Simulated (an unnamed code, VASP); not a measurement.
# Ta2Al (P4_2/mnm): VASP beside the unnamed code, part 2 of 3

Wanted: the spread between two codes on one cell, functional and k mesh. Of the first pair: The structure shown is the start of the unnamed-code relaxation below; VASP solves that cell, so the two are compared at the walk's first step.

VASP 6.6.1 and the unnamed code.

So far: The structure; the unnamed code: relaxation, PBE.

### 3. VASP: single point, PBE, start cell, pair 1

Level of this step: PBE; plane waves and PAW (Ta_pv, Al) (VASP).

The same cell, functional, mesh and smearing now go to VASP, with its own data sets.

Lines of VASP's logs that name or quote its potential files are left out.

INCAR

```
SYSTEM = Ta2Al
PREC = Accurate
ENCUT = 400
EDIFF = 1E-06
NELM = 120
ISMEAR = -1
SIGMA = 0.05
LREAL = .FALSE.
ALGO = Normal
GGA = PE
NBANDS = 148
LASPH = .TRUE.
LORBIT = 11
LWAVE = .FALSE.
LCHARG = .FALSE.
ISIF = 2
GGA_COMPAT = .FALSE.
KPAR = 4
```

POSCAR

```
Ta2Al
1.0
    9.9045990000      0.0000000000      0.0000000000
    0.0000000000      9.9045990000      0.0000000000
    0.0000000000      0.0000000000      5.1954500000
Ta Al
20 10
Direct
    0.1020165733      0.8979833762      0.5000000000
    0.8979833257      0.1020166238      0.5000000000
    0.3979833257      0.3979833762      0.0000000000
    0.6020165733      0.6020166238      0.0000000000
    0.3707709671      0.9642137204      0.5000000000
    0.6292289319      0.0357862797      0.5000000000
    0.1292289319      0.4642137204      0.0000000000
    0.8707709671      0.5357862796      0.0000000000
    0.9642136698      0.3707710176      0.5000000000
    0.0357862291      0.6292289824      0.5000000000
    0.4642136698      0.1292289824      0.0000000000
    0.5357862292      0.8707710176      0.0000000000
    0.3185507560      0.6814491935      0.2482325881
    0.6814491430      0.3185508065      0.2482325881
    0.1814491430      0.1814491935      0.7482325881
    0.8185507560      0.8185508065      0.7482325881
    0.6814491430      0.3185508065      0.7517674119
    0.3185507560      0.6814491935      0.7517674119
    0.8185507560      0.8185508065      0.2517674119
    0.1814491430      0.1814491935      0.2517674119
    0.4999999495      0.5000000000      0.5000000000
    0.9999999495      0.0000000000      0.0000000000
    0.4336143745      0.2376367534      0.5000000000
    0.5663855245      0.7623632466      0.5000000000
    0.0663855245      0.7376367534      0.0000000000
    0.9336143745      0.2623632466      0.0000000000
    0.2376367029      0.4336144250      0.5000000000
    0.7623631961      0.5663855750      0.5000000000
    0.7376367029      0.0663855750      0.0000000000
    0.2623631961      0.9336144250      0.0000000000
```

KPOINTS

```
Automatic mesh
0
Gamma
4 4 8
0 0 0
```

PAW data sets: Ta_pv and Al (PBE family, release 64).

Run with:

```
> mpirun -np 4 vasp_std
```

Numbers of over 12 decimals in the logs are rounded to 6 here.

The program printed:

```text
[banner, memory and clock lines left out]
running    4 mpi-ranks, on    1 nodes
 distrk:  each k-point on    1 cores,    4 groups
 distr:  one band on    1 cores,    1 groups

 POSCAR found type information on POSCAR TaAl
 POSCAR found :  2 types and      30 ions
|                                                                             |
|               ----> ADVICE to this user running VASP <----                  |
|                                                                             |
|     You have a (more or less) 'large supercell' and for larger cells it     |
|     might be more efficient to use real-space projection operators.         |
|     Therefore, try LREAL= Auto in the INCAR file.                           |
|     Mind: For very accurate calculation, you might also keep the            |
|     reciprocal projection scheme (i.e. LREAL=.FALSE.).                      |
|                                                                             |

 LDA part: xc-table for (Slater+PW92), standard interpolation
 POSCAR, INCAR and KPOINTS ok, starting setup
 FFT: planning ... GRIDC
 FFT: planning ... GRID_SOFT
 FFT: planning ... GRID
 WAVECAR not read
 entering main loop
       N       E                     dE             d eps       ncg     rms          rms(c)
DAV:   1     0.218805028356E+04    0.21881E+04   -0.11491E+05  9096   0.138E+03
DAV:   2    -0.164072783921E+03   -0.23521E+04   -0.22927E+04  9860   0.437E+02
DAV:   3    -0.289517437446E+03   -0.12544E+03   -0.11905E+03 11112   0.874E+01
DAV:   4    -0.294379114803E+03   -0.48617E+01   -0.47269E+01 10424   0.144E+01
DAV:   5    -0.294575259728E+03   -0.19614E+00   -0.19494E+00 12648   0.274E+00    0.619E+01
DAV:   6    -0.283765980944E+03    0.10809E+02   -0.31278E+01 10504   0.172E+01    0.295E+01
DAV:   7    -0.283415896977E+03    0.35008E+00   -0.25714E+01 11120   0.154E+01    0.834E+00
DAV:   8    -0.281169126711E+03    0.22468E+01   -0.92319E+00 11136   0.888E+00    0.210E+00
DAV:   9    -0.281205598149E+03   -0.36471E-01   -0.87313E-01 10424   0.244E+00    0.131E+00
DAV:  10    -0.281194176793E+03    0.11421E-01   -0.68034E-02 11072   0.930E-01    0.862E-01
DAV:  11    -0.281193545698E+03    0.63110E-03   -0.23049E-02 11120   0.556E-01    0.293E-01
DAV:  12    -0.281192156256E+03    0.13894E-02   -0.98745E-03 11096   0.412E-01    0.881E-02
DAV:  13    -0.281192100398E+03    0.55857E-04   -0.88411E-04 10504   0.954E-02    0.532E-02
DAV:  14    -0.281192099674E+03    0.72462E-06   -0.10711E-04 11848   0.310E-02    0.160E-02
DAV:  15    -0.281192095966E+03    0.37077E-05   -0.25478E-05 11376   0.196E-02    0.797E-03
DAV:  16    -0.281192094116E+03    0.18504E-05   -0.23115E-06  6584   0.557E-03    0.294E-03
DAV:  17    -0.281192094037E+03    0.78511E-07   -0.44133E-07  5480   0.175E-03
   1 F= -.28119209E+03 E0= -.28112182E+03  d E =-.140552E+00
```

Parts of OUTCAR (step 3):

```text
ion  position               nearest neighbor table
   1  0.102  0.898  0.500-   5 2.74  10 2.74   2 2.86  22 2.96  22 2.96  30 3.07  30 3.07  25 3.07
                            25 3.07  19 3.19  20 3.19  15 3.19  16 3.19  13 3.30  18 3.30
   2  0.898  0.102  0.500-   6 2.74   9 2.74   1 2.86  22 2.96  22 2.96  29 3.07  29 3.07  26 3.07
                            26 3.07  16 3.19  19 3.19  15 3.19  20 3.19  14 3.30  17 3.30
   3  0.398  0.398  0.000-  11 2.74   7 2.74   4 2.86  21 2.96  21 2.96  27 3.07  27 3.07  23 3.07
                            23 3.07  13 3.19  18 3.19  17 3.19  14 3.19  15 3.30  20 3.30
   4  0.602  0.602  0.000-  12 2.74   8 2.74   3 2.86  21 2.96  21 2.96  28 3.07  28 3.07  24 3.07
                            24 3.07  17 3.19  18 3.19  13 3.19  14 3.19  16 3.30  19 3.30
   5  0.371  0.964  0.500-   6 2.66   1 2.74  23 2.78  24 2.78  30 2.83  30 2.83  15 3.13  20 3.13
                            18 3.13  13 3.13  11 3.21  11 3.21  12 3.21  12 3.21
   6  0.629  0.036  0.500-   5 2.66   2 2.74  24 2.78  23 2.78  29 2.83  29 2.83  16 3.13  19 3.13
                            17 3.13  14 3.13  11 3.21  11 3.21  12 3.21  12 3.21
   7  0.129  0.464  0.000-   8 2.66   3 2.74  25 2.78  26 2.78  27 2.83  27 2.83  13 3.13  18 3.13
                            15 3.13  20 3.13  10 3.21  10 3.21   9 3.21   9 3.21
   8  0.871  0.536  0.000-   7 2.66   4 2.74  26 2.78  25 2.78  28 2.83  28 2.83  14 3.13  17 3.13
                            16 3.13  19 3.13   9 3.21   9 3.21  10 3.21  10 3.21
   9  0.964  0.371  0.500-  10 2.66   2 2.74  27 2.78  28 2.78  26 2.83  26 2.83  15 3.13  20 3.13
                            17 3.13  14 3.13   8 3.21   8 3.21   7 3.21   7 3.21
  10  0.036  0.629  0.500-   9 2.66   1 2.74  28 2.78  27 2.78  25 2.83  25 2.83  16 3.13  19 3.13
                            18 3.13  13 3.13   8 3.21   8 3.21   7 3.21   7 3.21
  11  0.464  0.129  0.000-  12 2.66   3 2.74  29 2.78  30 2.78  23 2.83  23 2.83  14 3.13  17 3.13
                            15 3.13  20 3.13   5 3.21   5 3.21   6 3.21   6 3.21
  12  0.536  0.871  0.000-  11 2.66   4 2.74  30 2.78  29 2.78  24 2.83  24 2.83  13 3.13  18 3.13
                            16 3.13  19 3.13   6 3.21   6 3.21   5 3.21   5 3.21
  13  0.319  0.681  0.248-  18 2.58  18 2.62  21 2.86  25 2.87  30 2.87  27 2.89  24 2.89   7 3.13
                            12 3.13   5 3.13  10 3.13   3 3.19   4 3.19   1 3.30
  14  0.681  0.319  0.248-  17 2.58  17 2.62  21 2.86  26 2.87  29 2.87  28 2.89  23 2.89   8 3.13
                            11 3.13   9 3.13   6 3.13   4 3.19   3 3.19   2 3.30
  15  0.181  0.181  0.748-  20 2.58  20 2.62  22 2.86  23 2.87  27 2.87  30 2.89  26 2.89   5 3.13
                             9 3.13  11 3.13   7 3.13   1 3.19   2 3.19   3 3.30
  16  0.819  0.819  0.748-  19 2.58  19 2.62  22 2.86  24 2.87  28 2.87  25 2.89  29 2.89  10 3.13
                             6 3.13  12 3.13   8 3.13   2 3.19   1 3.19   4 3.30
  17  0.681  0.319  0.752-  14 2.58  14 2.62  21 2.86  29 2.87  26 2.87  28 2.89  23 2.89   8 3.13
                            11 3.13   6 3.13   9 3.13   4 3.19   3 3.19   2 3.30
  18  0.319  0.681  0.752-  13 2.58  13 2.62  21 2.86  25 2.87  30 2.87  24 2.89  27 2.89   7 3.13
                            12 3.13   5 3.13  10 3.13   3 3.19   4 3.19   1 3.30
  19  0.819  0.819  0.252-  16 2.58  16 2.62  22 2.86  24 2.87  28 2.87  29 2.89  25 2.89  10 3.13
                             6 3.13  12 3.13   8 3.13   2 3.19   1 3.19   4 3.30
  20  0.181  0.181  0.252-  15 2.58  15 2.62  22 2.86  27 2.87  23 2.87  30 2.89  26 2.89   5 3.13
                             9 3.13  11 3.13   7 3.13   1 3.19   2 3.19   3 3.30
  21  0.500  0.500  0.500-  28 2.68  24 2.68  27 2.68  23 2.68  13 2.86  14 2.86  17 2.86  18 2.86
                             4 2.96   4 2.96   3 2.96   3 2.96
  22  1.000  0.000  0.000-  30 2.68  26 2.68  29 2.68  25 2.68  15 2.86  16 2.86  19 2.86  20 2.86
                             1 2.96   1 2.96   2 2.96   2 2.96
  23  0.434  0.238  0.500-  21 2.68  27 2.75   5 2.78   6 2.78  11 2.83  11 2.83  20 2.87  15 2.87
                            14 2.89  17 2.89   3 3.07   3 3.07
  24  0.566  0.762  0.500-  21 2.68  28 2.75   6 2.78   5 2.78  12 2.83  12 2.83  19 2.87  16 2.87
                            13 2.89  18 2.89   4 3.07   4 3.07
  25  0.066  0.738  0.000-  22 2.68  30 2.75   7 2.78   8 2.78  10 2.83  10 2.83  18 2.87  13 2.87
                            19 2.89  16 2.89   1 3.07   1 3.07
  26  0.934  0.262  0.000-  22 2.68  29 2.75   8 2.78   7 2.78   9 2.83   9 2.83  17 2.87  14 2.87
                            20 2.89  15 2.89   2 3.07   2 3.07
  27  0.238  0.434  0.500-  21 2.68  23 2.75   9 2.78  10 2.78   7 2.83   7 2.83  20 2.87  15 2.87
                            13 2.89  18 2.89   3 3.07   3 3.07
  28  0.762  0.566  0.500-  21 2.68  24 2.75  10 2.78   9 2.78   8 2.83   8 2.83  19 2.87  16 2.87
[...]
0.50000000  0.25000000  0.50000000       0.031
   0.50000000  0.50000000  0.50000000       0.008

 average (electrostatic) potential at core
       1 -36.1250       2 -36.1250       3 -36.1250       4 -36.1250       5 -35.6359
       6 -35.6359       7 -35.6359       8 -35.6359       9 -35.6359      10 -35.6359
      11 -35.6359      12 -35.6359      13 -35.8110      14 -35.8110      15 -35.8110
      16 -35.8110      17 -35.8110      18 -35.8110      19 -35.8110      20 -35.8110
      21 -73.1940      22 -73.1940      23 -72.9191      24 -72.9191      25 -72.9191
      26 -72.9191      27 -72.9191      28 -72.9191      29 -72.9191      30 -72.9191

 E-fermi :   6.5088

 k-point     1 :       0.0000    0.0000    0.0000
  band No.  band energies     occupation
    ...
    123       6.2852      1.97741
    124       6.2852      1.97741
    125       6.4615      1.44063
    126       6.5022      1.06592
    127       6.5522      0.59106
    128       6.8431      0.00249
    129       6.8431      0.00249
    130       7.0544      0.00004
    131       7.1229      0.00001
    132       7.2721      0.00000
    ...

 k-point     2 :       0.2500    0.0000    0.0000
  band No.  band energies     occupation
    ...
    121       5.9945      1.99993
    122       6.0669      1.99971
    123       6.1301      1.99897
    124       6.2032      1.99558
    125       6.2958      1.97213
    126       6.6067      0.24710
    127       6.7324      0.02260
    128       6.8645      0.00162
    129       6.9899      0.00013
    130       7.0194      0.00007
    ...

 k-point     3 :       0.5000    0.0000    0.0000
  band No.  band energies     occupation
    ...
    122       5.8550      2.00000
    123       6.2011      1.99575
    124       6.2011      1.99575
    125       6.4144      1.73679
    126       6.4144      1.73678
    127       6.9253      0.00048
    128       6.9253      0.00048
    129       7.0290      0.00006
    130       7.0290      0.00006
    131       7.2616      0.00000
    ...

  Total        6.9412159      6.9412159      7.3897321      0.0000000      0.0000000      0.0000000
  in kB       21.8197199     21.8197199     23.2296311      0.0000000      0.0000000      0.0000000
  external PRESSURE =      22.2896903 kB  Pullay stress =       0.0000000 kB

  energy-cutoff  :      400.00
  volume of cell :      509.68
      direct lattice vectors                 reciprocal lattice vectors
     9.904599000  0.000000000  0.000000000     0.100963199  0.000000000  0.000000000
     0.000000000  9.904599000  0.000000000     0.000000000  0.100963199  0.000000000
     0.000000000  0.000000000  5.195450000     0.000000000  0.000000000  0.192476109

 POSITION                                       TOTAL-FORCE (eV/Angst)
 -----------------------------------------------------------------------------------
      1.01043      8.89417      2.59773         0.026115     -0.026115     -0.000000
      8.89416      1.01043      2.59773        -0.026115      0.026115     -0.000000
      3.94187      3.94187      0.00000        -0.026115     -0.026115     -0.000000
      5.96273      5.96273      0.00000         0.026115      0.026115     -0.000000
      3.67234      9.55015      2.59773        -0.008112      0.002748     -0.000000
      6.23226      0.35445      2.59773         0.008112     -0.002748     -0.000000
      1.27996      4.59785      0.00000         0.008112      0.002748     -0.000000
      8.62464      5.30675      0.00000        -0.008112     -0.002748     -0.000000
      9.55015      3.67234      2.59773         0.002748     -0.008112     -0.000000
      0.35445      6.23226      2.59773        -0.002748      0.008112     -0.000000
      4.59785      1.27996      0.00000         0.002748      0.008112     -0.000000
      5.30675      8.62464      0.00000        -0.002748     -0.008112     -0.000000
      3.15512      6.74948      1.28968        -0.009319      0.009319      0.005867
      6.74948      3.15512      1.28968         0.009319     -0.009319      0.005867
      1.79718      1.79718      3.88740         0.009319      0.009319      0.005867
      8.10742      8.10742      3.88740        -0.009319     -0.009319      0.005867
      6.74948      3.15512      3.90577         0.009319     -0.009319     -0.005867
      3.15512      6.74948      3.90577        -0.009319      0.009319     -0.005867
      8.10742      8.10742      1.30805        -0.009319     -0.009319     -0.005867
      1.79718      1.79718      1.30805         0.009319      0.009319     -0.005867
      4.95230      4.95230      2.59773         0.000000      0.000000     -0.000000
      9.90460      0.00000      0.00000         0.000000      0.000000     -0.000000
      4.29478      2.35370      2.59773        -0.013850     -0.003405     -0.000000
      5.60982      7.55090      2.59773         0.013850      0.003405     -0.000000
      0.65752      7.30600      0.00000         0.013850     -0.003405     -0.000000
      9.24708      2.59860      0.00000        -0.013850      0.003405     -0.000000
      2.35370      4.29478      2.59773        -0.003405     -0.013850     -0.000000
      7.55090      5.60982      2.59773         0.003405      0.013850     -0.000000
      7.30600      0.65752      0.00000        -0.003405      0.013850     -0.000000
      2.59860      9.24708      0.00000         0.003405     -0.013850     -0.000000
 -----------------------------------------------------------------------------------
    total drift:                                0.001338      0.000823     -0.000001

  FREE ENERGIE OF THE ION-ELECTRON SYSTEM (eV)
  ---------------------------------------------------
  free  energy   TOTEN  =      -281.1920940373 eV

  energy  without entropy=     -281.0515418205  energy(sigma->0) =     -281.12181793

 total charge
# of ion       s       p       d       tot
------------------------------------------
    1        0.342   6.163   2.300   8.804
    2        0.342   6.163   2.300   8.804
    3        0.342   6.163   2.300   8.804
    4        0.342   6.163   2.300   8.804
    5        0.347   6.172   2.384   8.903
    6        0.347   6.172   2.384   8.903
    7        0.347   6.172   2.384   8.903
    8        0.347   6.172   2.384   8.903
    9        0.347   6.172   2.384   8.903
   10        0.347   6.172   2.384   8.903
   11        0.347   6.172   2.384   8.903
   12        0.347   6.172   2.384   8.903
   13        0.356   6.170   2.418   8.944
   14        0.356   6.170   2.418   8.944
   15        0.356   6.170   2.418   8.944
   16        0.356   6.170   2.418   8.944
   17        0.356   6.170   2.418   8.944
   18        0.356   6.170   2.418   8.944
   19        0.356   6.170   2.418   8.944
   20        0.356   6.170   2.418   8.944
   21        0.404   0.446   0.000   0.849
   22        0.404   0.446   0.000   0.849
   23        0.402   0.443   0.000   0.846
   24        0.402   0.443   0.000   0.846
   25        0.402   0.443   0.000   0.846
   26        0.402   0.443   0.000   0.846
   27        0.402   0.443   0.000   0.846
   28        0.402   0.443   0.000   0.846
   29        0.402   0.443   0.000   0.846
   30        0.402   0.443   0.000   0.846
--------------------------------------------------
tot         11.022 127.827  47.610 186.459

[... 3 further parts left out ...]
```

The run ends at a pressure of 2.23 GPa, with forces up to 0.037 eV/Å.

### 4. Side by side

Known differences besides the potentials themselves: the data sets hold 290 valence electrons in the unnamed code (on its default PAW (the set named soft_2) files) and 250 in VASP; the cutoff is 420 eV in the unnamed code and 400 eV in VASP. Total energies have different zeros and are not compared.

The largest component of a force difference here is 6 meV/Å.

### 5. The unnamed code: relaxation, PBE

This run makes the geometry at which the two programs are then compared. The cell compared in this pair holds 515.90 Å³, against 509.68 Å³ for the pair before.

The structure compared here is the end of the unnamed-code relaxation.

This is the run of step 2 again, met here at its other cell.

[end of part 2 of 3]

[Lines on the potential files, build, host, timing and source positions are cut from VASP's logs without a mark.]

[Logs are printed without paths, hosts, clocks, repeated set-up lines and the standing remarks that a program may print on its own settings, such as how far it seeks lower states.]

[Hosts, paths, dates, database ids (printed as entryN), source tags and the programs' standing remarks are cut or masked in the printed files.]

[VASP runs that did not converge can be left out without a line of their own.]
